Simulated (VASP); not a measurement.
# RbLuSe2 (R-3m) in VASP: further runs

RbLuSe2 is run at these levels: PBEsol; tasks: electric field gradients.

Program: VASP 6.6.1. These are calculated values, not measurements. Logs are shortened: lines on timing, memory, paths and dates and some standing lists are left out, and cuts for length are marked.

## 1. The cell of the first run

The structure is trigonal, space group R-3m (No. 166). Conventional cell: a = 4.045 Å, b = 4.045 Å, c = 23.132 Å, α = 90.00°, β = 90.00°, γ = 120.00°. Rb (site symmetry -3m) has 6 Se at 3.31 Å and 6 Rb at 4.05 Å and 6 Lu at 4.51 Å within 4.6 Å. Within 3.7 Å of Lu (site symmetry -3m) lie 6 Se at 2.78 Å. Se (site symmetry 3m) has 3 Lu at 2.78 Å and 3 Rb at 3.31 Å and 9 Se at 3.81 to 4.05 Å within 4.1 Å.

## 2. Electric field gradients, PBEsol (27.32 Å³/atom)

Contents of INCAR:

```
SYSTEM = RbLuSe2
PREC = Accurate
ENCUT = 520
EDIFF = 1E-8
ISMEAR = -1
SIGMA = 0.03
LREAL = .False.
LASPH = .True.
NELM = 100
ALGO = Normal
ISIF = 2
LWAVE = .False.
LCHARG = .False.
GGA = PS
LEFG = .True.
NBANDS = 31
```

Contents of KPOINTS:

```
regular mesh
0
Gamma
  7 7 7
  0 0 0
```

Contents of POSCAR:

```
RbLuSe2
1.0
    2.0225524350      1.1677211928      7.7106455251
   -2.0225524350      1.1677211928      7.7106455251
    0.0000000000     -2.3354423856      7.7106455251
Rb Lu Se
1 1 2
Direct
    0.0000000000      0.0000000000      0.0000000000
    0.5000000000      0.5000000000      0.5000000000
    0.2317900000      0.2317900000      0.2317900000
    0.7682100000      0.7682100000      0.7682100000
```

Potentials or basis: VASP PAW PBE potentials, release 64 (Rb_sv, Lu, Se).

On the command line:

```
$ cat potpaw_PBE.64/Rb_sv/POTCAR potpaw_PBE.64/Lu/POTCAR potpaw_PBE.64/Se/POTCAR > POTCAR
$ mpirun -np 1 vasp_std > vasp.out
```

OUTCAR:

```text
SYSTEM = RbLuSe2
   PREC = Accurate
   ENCUT = 520
   EDIFF = 1E-8
   ISMEAR = -1
   LREAL = .False.
   LASPH = .True.
   NELM = 100
   ISIF = 2
   GGA = PS

 ion  position               nearest neighbor table
   1  0.000  0.000  0.000-   4 3.31   4 3.31   3 3.31   3 3.31   4 3.31   3 3.31   2 4.51   2 4.51
                             2 4.51   2 4.51   2 4.51   2 4.51
   2  0.500  0.500  0.500-   3 2.78   3 2.78   4 2.78   4 2.78   3 2.78   4 2.78   1 4.51   1 4.51
                             1 4.51   1 4.51   1 4.51   1 4.51
   3  0.232  0.232  0.232-   2 2.78   2 2.78   2 2.78   1 3.31   1 3.31   1 3.31
   4  0.768  0.768  0.768-   2 2.78   2 2.78   2 2.78   1 3.31   1 3.31   1 3.31

  LATTYP: Found a trigonal (rhomboedric) cell.
 ALAT       =     8.0565715754
 COS(alpha) =     0.8739540095

  Lattice vectors:

 A1 = (   2.0225524350,   1.1677211928,   7.7106455251)
 A2 = (  -2.0225524350,   1.1677211928,   7.7106455251)
 A3 = (   0.0000000000,  -2.3354423856,   7.7106455251)

Analysis of symmetry for initial positions (statically):
=====================================================================
 Subroutine PRICEL returns:
 Original cell was already a primitive cell.

 Routine SETGRP: Setting up the symmetry group for a
 trigonal (rhombohedral) supercell.

 Subroutine GETGRP returns: Found 12 space group operations
 (whereof 12 operations were pure point group operations)
 out of a pool of 12 trial point group operations.

The static configuration has the point symmetry D_3d.

Analysis of symmetry for dynamics (positions and initial velocities):
=====================================================================
 Subroutine PRICEL returns:
 Original cell was already a primitive cell.

 Routine SETGRP: Setting up the symmetry group for a
 trigonal (rhombohedral) supercell.

 Subroutine GETGRP returns: Found 12 space group operations
 (whereof 12 operations were pure point group operations)
 out of a pool of 12 trial point group operations.

The dynamic configuration has the point symmetry D_3d.

 Subroutine INISYM returns: Found 12 space group operations
 (whereof 12 operations are pure point group operations),
 and found     1 'primitive' translations

----------------------------------------------------------------------------------------

                                     Primitive cell

  volume of cell :     109.2650

  direct lattice vectors                    reciprocal lattice vectors
     2.022552435  1.167721193  7.710645525     0.247212379  0.142728134  0.043230276
    -2.022552435  1.167721193  7.710645525    -0.247212379  0.142728134  0.043230276
     0.000000000 -2.335442386  7.710645525     0.000000000 -0.285456268  0.043230276

  length of vectors
     8.056571575  8.056571575  8.056571575     0.288711166  0.288711166  0.288711166

  position of ions in fractional coordinates (direct lattice)
     0.000000000  0.000000000  0.000000000
     0.500000000  0.500000000  0.500000000
     0.231790000  0.231790000  0.231790000
     0.768210000  0.768210000  0.768210000

  ion indices of the primitive-cell ions
   primitive index   ion index
                 1           1
                 2           2
                 3           3
                 4           4

----------------------------------------------------------------------------------------

 KPOINTS: regular mesh

Automatic generation of k-mesh.
 Grid dimensions read from file:
 generate k-points for:    7    7    7

 Generating k-lattice:

  Cartesian coordinates                     Fractional coordinates (reciprocal lattice)
     0.035316054  0.020389733  0.006175754     0.142857143 -0.000000000 -0.000000000
    -0.035316054  0.020389733  0.006175754    -0.000000000  0.142857143 -0.000000000
     0.000000000 -0.040779467  0.006175754    -0.000000000 -0.000000000  0.142857143

  Length of vectors
     0.041244452  0.041244452  0.041244452

  Shift w.r.t. Gamma in fractional coordinates (k-lattice)
     0.000000000  0.000000000  0.000000000

 Subroutine IBZKPT returns following result:
 ===========================================

 Found     44 irreducible k-points:

 Following reciprocal coordinates:
            Coordinates               Weight
  0.000000  0.000000  0.000000      1.000000
  0.142857 -0.000000  0.000000      6.000000
  0.285714 -0.000000  0.000000      6.000000
  0.428571  0.000000  0.000000      6.000000
  0.142857  0.142857  0.000000      6.000000
  0.285714  0.142857  0.000000     12.000000
[... 16 lines left out ...]
  0.285714  0.285714  0.142857      6.000000
  0.428571  0.285714  0.142857     12.000000
 [... further k-points ...]
   k-points           NKPTS =     44   k-points in BZ     NKDIM =     44   number of bands    NBANDS=     31
   number of dos      NEDOS =    301   number of ions     NIONS =      4
   total plane-waves  NPLWV = 216000
   dimension x,y,z NGX =    60 NGY =   60 NGZ =   60
   dimension x,y,z NGXF=   120 NGYF=  120 NGZF=  120
   ions per type =               1   1   2
   NGX,Y,Z   is equivalent  to a cutoff of  12.38, 12.38, 12.38 a.u.
   NGXF,Y,Z  is equivalent  to a cutoff of  24.76, 24.76, 24.76 a.u.
 SYSTEM =  RbLuSe2
   PREC   = accura    normal or accurate (medium, high low for compatibility)
   ISTART =      0    job   : 0-new  1-cont  2-samecut
   ICHARG =      2    charge: 1-file 2-atom 10-const
   ISPIN  =      1    spin polarized calculation?
   LNONCOLLINEAR =      F non collinear calculations
   LSORBIT =      F    spin-orbit coupling
   LASPH  =      T    aspherical Exc in radial PAW
   ENCUT  =  520.0 eV  38.22 Ry    6.18 a.u.  14.98 14.98 14.98*2*pi/ulx,y,z
   NELM   =    100;   NELMIN=  2; NELMDL= -5     # of ELM steps
   EDIFF  = 0.1E-07   stopping-criterion for ELM
   LREAL  =      F    real-space projection
   EDIFFG = 0.1E-06   stopping-criterion for IOM
   NSW    =      0    number of steps for IOM
   IBRION =     -1    ionic relax: 0-MD 1-quasi-New 2-CG
   NFREE  =      0    steps in history (QN), initial steepest desc. (CG)
   ISIF   =      2    stress and relaxation
   ISYM   =      2    0-nonsym 1-usesym 2-fastsym
   POTIM  = 0.5000    time-step for ionic-motion
   TEBEG  =    0.0;   TEEND  =   0.0 temperature during run
   PSTRESS=    0.0 pullay stress
   NELECT =      46.0000    total number of electrons
   NUPDOWN=      -1.0000    fix difference up-down
   EMIN   =  10.00;   EMAX   =-10.00  energy-range for DOS
   EFERMI =   0.00;   METHOD = LEGACY
   ISMEAR =    -1;   SIGMA  =   0.03  broadening in eV -4-tet -1-fermi 0-gaus
   EFERMI_NEDOS =   21; number of points for ismear=-14 and -15
   IALGO  =     38    algorithm
   IMIX   =      4    mixing-type and parameters
     AMIX     =   0.40;   BMIX     =  1.00
     AMIX_MAG =   1.60;   BMIX_MAG =  1.00
  volume/ion in A,a.u.               =      27.32       184.34
  Fermi-wavevector in a.u.,A,eV,Ry     =   1.226970  2.318636 20.482950  1.505454
  Thomas-Fermi vector in A             =   2.361951
   LORBIT       =      0    0 simple, 1 ext, 2 COOP (PROOUT), +10 PAW based schemes
   GGA     = PS    functional components
   LHFCALC =     F    Hartree Fock is set to
   AEXX    =    0.0000 exact exchange contribution
   IVDW    =     0    specifies the selected vdW correction
   LEPSILON=     F    determine dielectric tensor
   LRPA    =     F    only Hartree local field effects (RPA)
 non-spin polarized calculation
  energy-cutoff  :      520.00
  volume of cell :      109.26
 maximum number of plane-waves:      2965
   NGX = 29   NGY = 29   NGZ = 29

 number of electron      46.0000003 magnetization

 Free energy of the ion-electron system (eV)
  ---------------------------------------------------
  ext. energy  EPLUGINS =         0.00000000
  ---------------------------------------------------
  free energy    TOTEN  =       -20.37419462 eV

  energy without entropy =      -20.37419462  energy(sigma->0) =      -20.37419462

 E-fermi :   2.5975     XC(G=0):  -9.5248

 val. band max:        1.9337955481   @ k =   0.0000   0.0000   0.0000
 cond. band min:       3.6324983183   @ k =  -0.4286  -0.4286   0.1429
 fundamental gap:      1.6987027702
 Fermi energy:         2.5974773438

 k-point     1 :       0.0000    0.0000    0.0000
  band No.  band energies     occupation
      1     -53.4879      2.00000
      2     -24.3311      2.00000
      3     -24.2205      2.00000
      4     -24.1371      2.00000
      5     -24.1371      2.00000
      6     -10.4747      2.00000
[... 23 lines left out ...]
     30       7.1210      0.00000
     31       7.9329      0.00000

 k-point     2 :       0.1429   -0.0000    0.0000
  band No.  band energies     occupation
      1     -53.4875      2.00000
      2     -24.3212      2.00000
      3     -24.2158      2.00000
      4     -24.1576      2.00000
      5     -24.1415      2.00000
      6     -10.3613      2.00000
[... 23 lines left out ...]
     30       7.6307      0.00000
     31       8.5185      0.00000

 k-point     3 :       0.2857   -0.0000    0.0000
  band No.  band energies     occupation
      1     -53.4865      2.00000
      2     -24.2990      2.00000
      3     -24.2080      2.00000
      4     -24.2003      2.00000
      5     -24.1513      2.00000
      6     -10.0978      2.00000
[... 23 lines left out ...]
     30       7.7822      0.00000
     31       8.3895      0.00000

 k-point     4 :       0.4286    0.0000    0.0000
  band No.  band energies     occupation
      1     -53.4858      2.00000
      2     -24.2816      2.00000
      3     -24.2392      2.00000
      4     -24.1960      2.00000
      5     -24.1592      2.00000
      6     -10.0054      2.00000
[... 635 lines left out ...]
     30       8.0033      0.00000
     31       8.4265      0.00000

 k-point    23 :       0.2857    0.2857    0.1429
  band No.  band energies     occupation
      1     -53.4875      2.00000
      2     -24.3223      2.00000
      3     -24.2146      2.00000
      4     -24.1577      2.00000
      5     -24.1415      2.00000
      6     -10.4704      2.00000
[... 23 lines left out ...]
     30       7.7415      0.00000
     31       8.3221      0.00000

 k-point    24 :       0.4286    0.2857    0.1429
  band No.  band energies     occupation
      1     -53.4868      2.00000
      2     -24.3060      2.00000
      3     -24.2073      2.00000
      4     -24.1878      2.00000
      5     -24.1515      2.00000
      6     -10.2441      2.00000
[... 23 lines left out ...]
     30       7.7004      0.00000
     31       8.3808      0.00000

 [... further k-points ...]

------------------------ aborting loop because EDIFF is reached ----------------------------------------

  FORCE on cell =-STRESS in cart. coord.  units (eV):
  Direction    XX          YY          ZZ          XY          YZ          ZX
  --------------------------------------------------------------------------------------
  -------------------------------------------------------------------------------------
  Total        1.4676294      1.4676294      1.7266267      0.0000000     -0.0000000      0.0000000
  in kB       21.5201868     21.5201868     25.3179246      0.0000000     -0.0000000      0.0000000
  external PRESSURE =      22.7860994 kB  Pullay stress =       0.0000000 kB

 VOLUME and BASIS-vectors are now :
 -----------------------------------------------------------------------------
  energy-cutoff  :      520.00
  volume of cell :      109.26
      direct lattice vectors                 reciprocal lattice vectors
     2.022552435  1.167721193  7.710645525     0.247212379  0.142728134  0.043230276
    -2.022552435  1.167721193  7.710645525    -0.247212379  0.142728134  0.043230276
     0.000000000 -2.335442386  7.710645525     0.000000000 -0.285456268  0.043230276

 POSITION                                       TOTAL-FORCE (eV/Angst)
 -----------------------------------------------------------------------------------
      0.00000      0.00000      0.00000         0.000000      0.000000      0.000000
      0.00000      0.00000     11.56597         0.000000      0.000000     -0.000000
      0.00000      0.00000      5.36175         0.000000     -0.000000      0.164095
      0.00000      0.00000     17.77018         0.000000      0.000000     -0.164095
 -----------------------------------------------------------------------------------
    total drift:                               -0.000000      0.000000     -0.000000

  FREE ENERGIE OF THE ION-ELECTRON SYSTEM (eV)
  ---------------------------------------------------
  free  energy   TOTEN  =       -20.3741946177 eV

  energy  without entropy=      -20.3741946177  energy(sigma->0) =      -20.37419462

 Electric field gradients (V/A^2)
---------------------------------------------------------------------
 ion       V_xx      V_yy      V_zz      V_xy      V_xz      V_yz
---------------------------------------------------------------------
   1      23.601    23.601   -47.202     0.000     0.000     0.000
   2      -7.110    -7.110    14.220     0.000    -0.000     0.000
   3       3.425     3.425    -6.850     0.000     0.000     0.000
   4       3.425     3.425    -6.850    -0.000    -0.000     0.000
---------------------------------------------------------------------

 Electric field gradients after diagonalization (V/A^2)
 (convention: |V_zz| > |V_xx| > |V_yy|)
----------------------------------------------------------------------
 ion       V_xx      V_yy      V_zz     asymmetry (V_yy - V_xx)/ V_zz
----------------------------------------------------------------------
   1      23.601    23.601   -47.202       0.000
   2      -7.110    -7.110    14.220       0.000
   3       3.425     3.425    -6.850       0.000
   4       3.425     3.425    -6.850       0.000
----------------------------------------------------------------------

           NMR quadrupolar parameters

 Cq : quadrupolar parameter    Cq=e*Q*V_zz/h
 eta: asymmetry parameters     (V_yy - V_xx)/ V_zz
 Q  : nuclear electric quadrupole moment in mb (millibarn)
----------------------------------------------------------------------
 ion       Cq(MHz)       eta       Q (mb)
----------------------------------------------------------------------
   1      -0.114       0.000       1.000
   2       0.034       0.000       1.000
   3      -0.017       0.000       1.000
   4      -0.017       0.000       1.000
----------------------------------------------------------------------
```

Wall time 6.7 min (1 thread of Intel Xeon Platinum 8488C (Sapphire Rapids), shared host); peak memory 0.6 GiB.

What came out:

```
Free energy                             : -20.3742 eV
Pressure                                : 2.3 GPa
Largest force                           : 0.164 eV/Å
Band gap on the k mesh                  : 1.70 eV (least direct gap 2.65 eV)
Largest electric field gradient by atom : Rb -47.2; Lu +14.2; Se -6.8 V/Å²
```

Forces on the atoms (eV/Å):
```
Rb   0.000  0.000  0.000
Lu   0.000  0.000  0.000
Se   0.000  0.000  0.164
Se   0.000  0.000 -0.164
```

Electric field gradients, principal values (V/Å²):
```csv
atom,least,middle,greatest (by size)
1 Rb,23.601,23.601,-47.202
2 Lu,-7.110,-7.110,14.220
3 Se,3.425,3.425,-6.850
4 Se,3.425,3.425,-6.850
```

Caveat: without QUAD_EFG the Cq values of the log hold for a quadrupole moment of 1 mb, not for the nuclei; the PAW data sets were made with another functional, which shifts forces and pressure a little; spin-orbit coupling is left out, which moves the levels of the heavy elements; an odd mesh through Γ misses points on the zone boundary, where band edges can lie.

(Continued in part 2 of 3.)
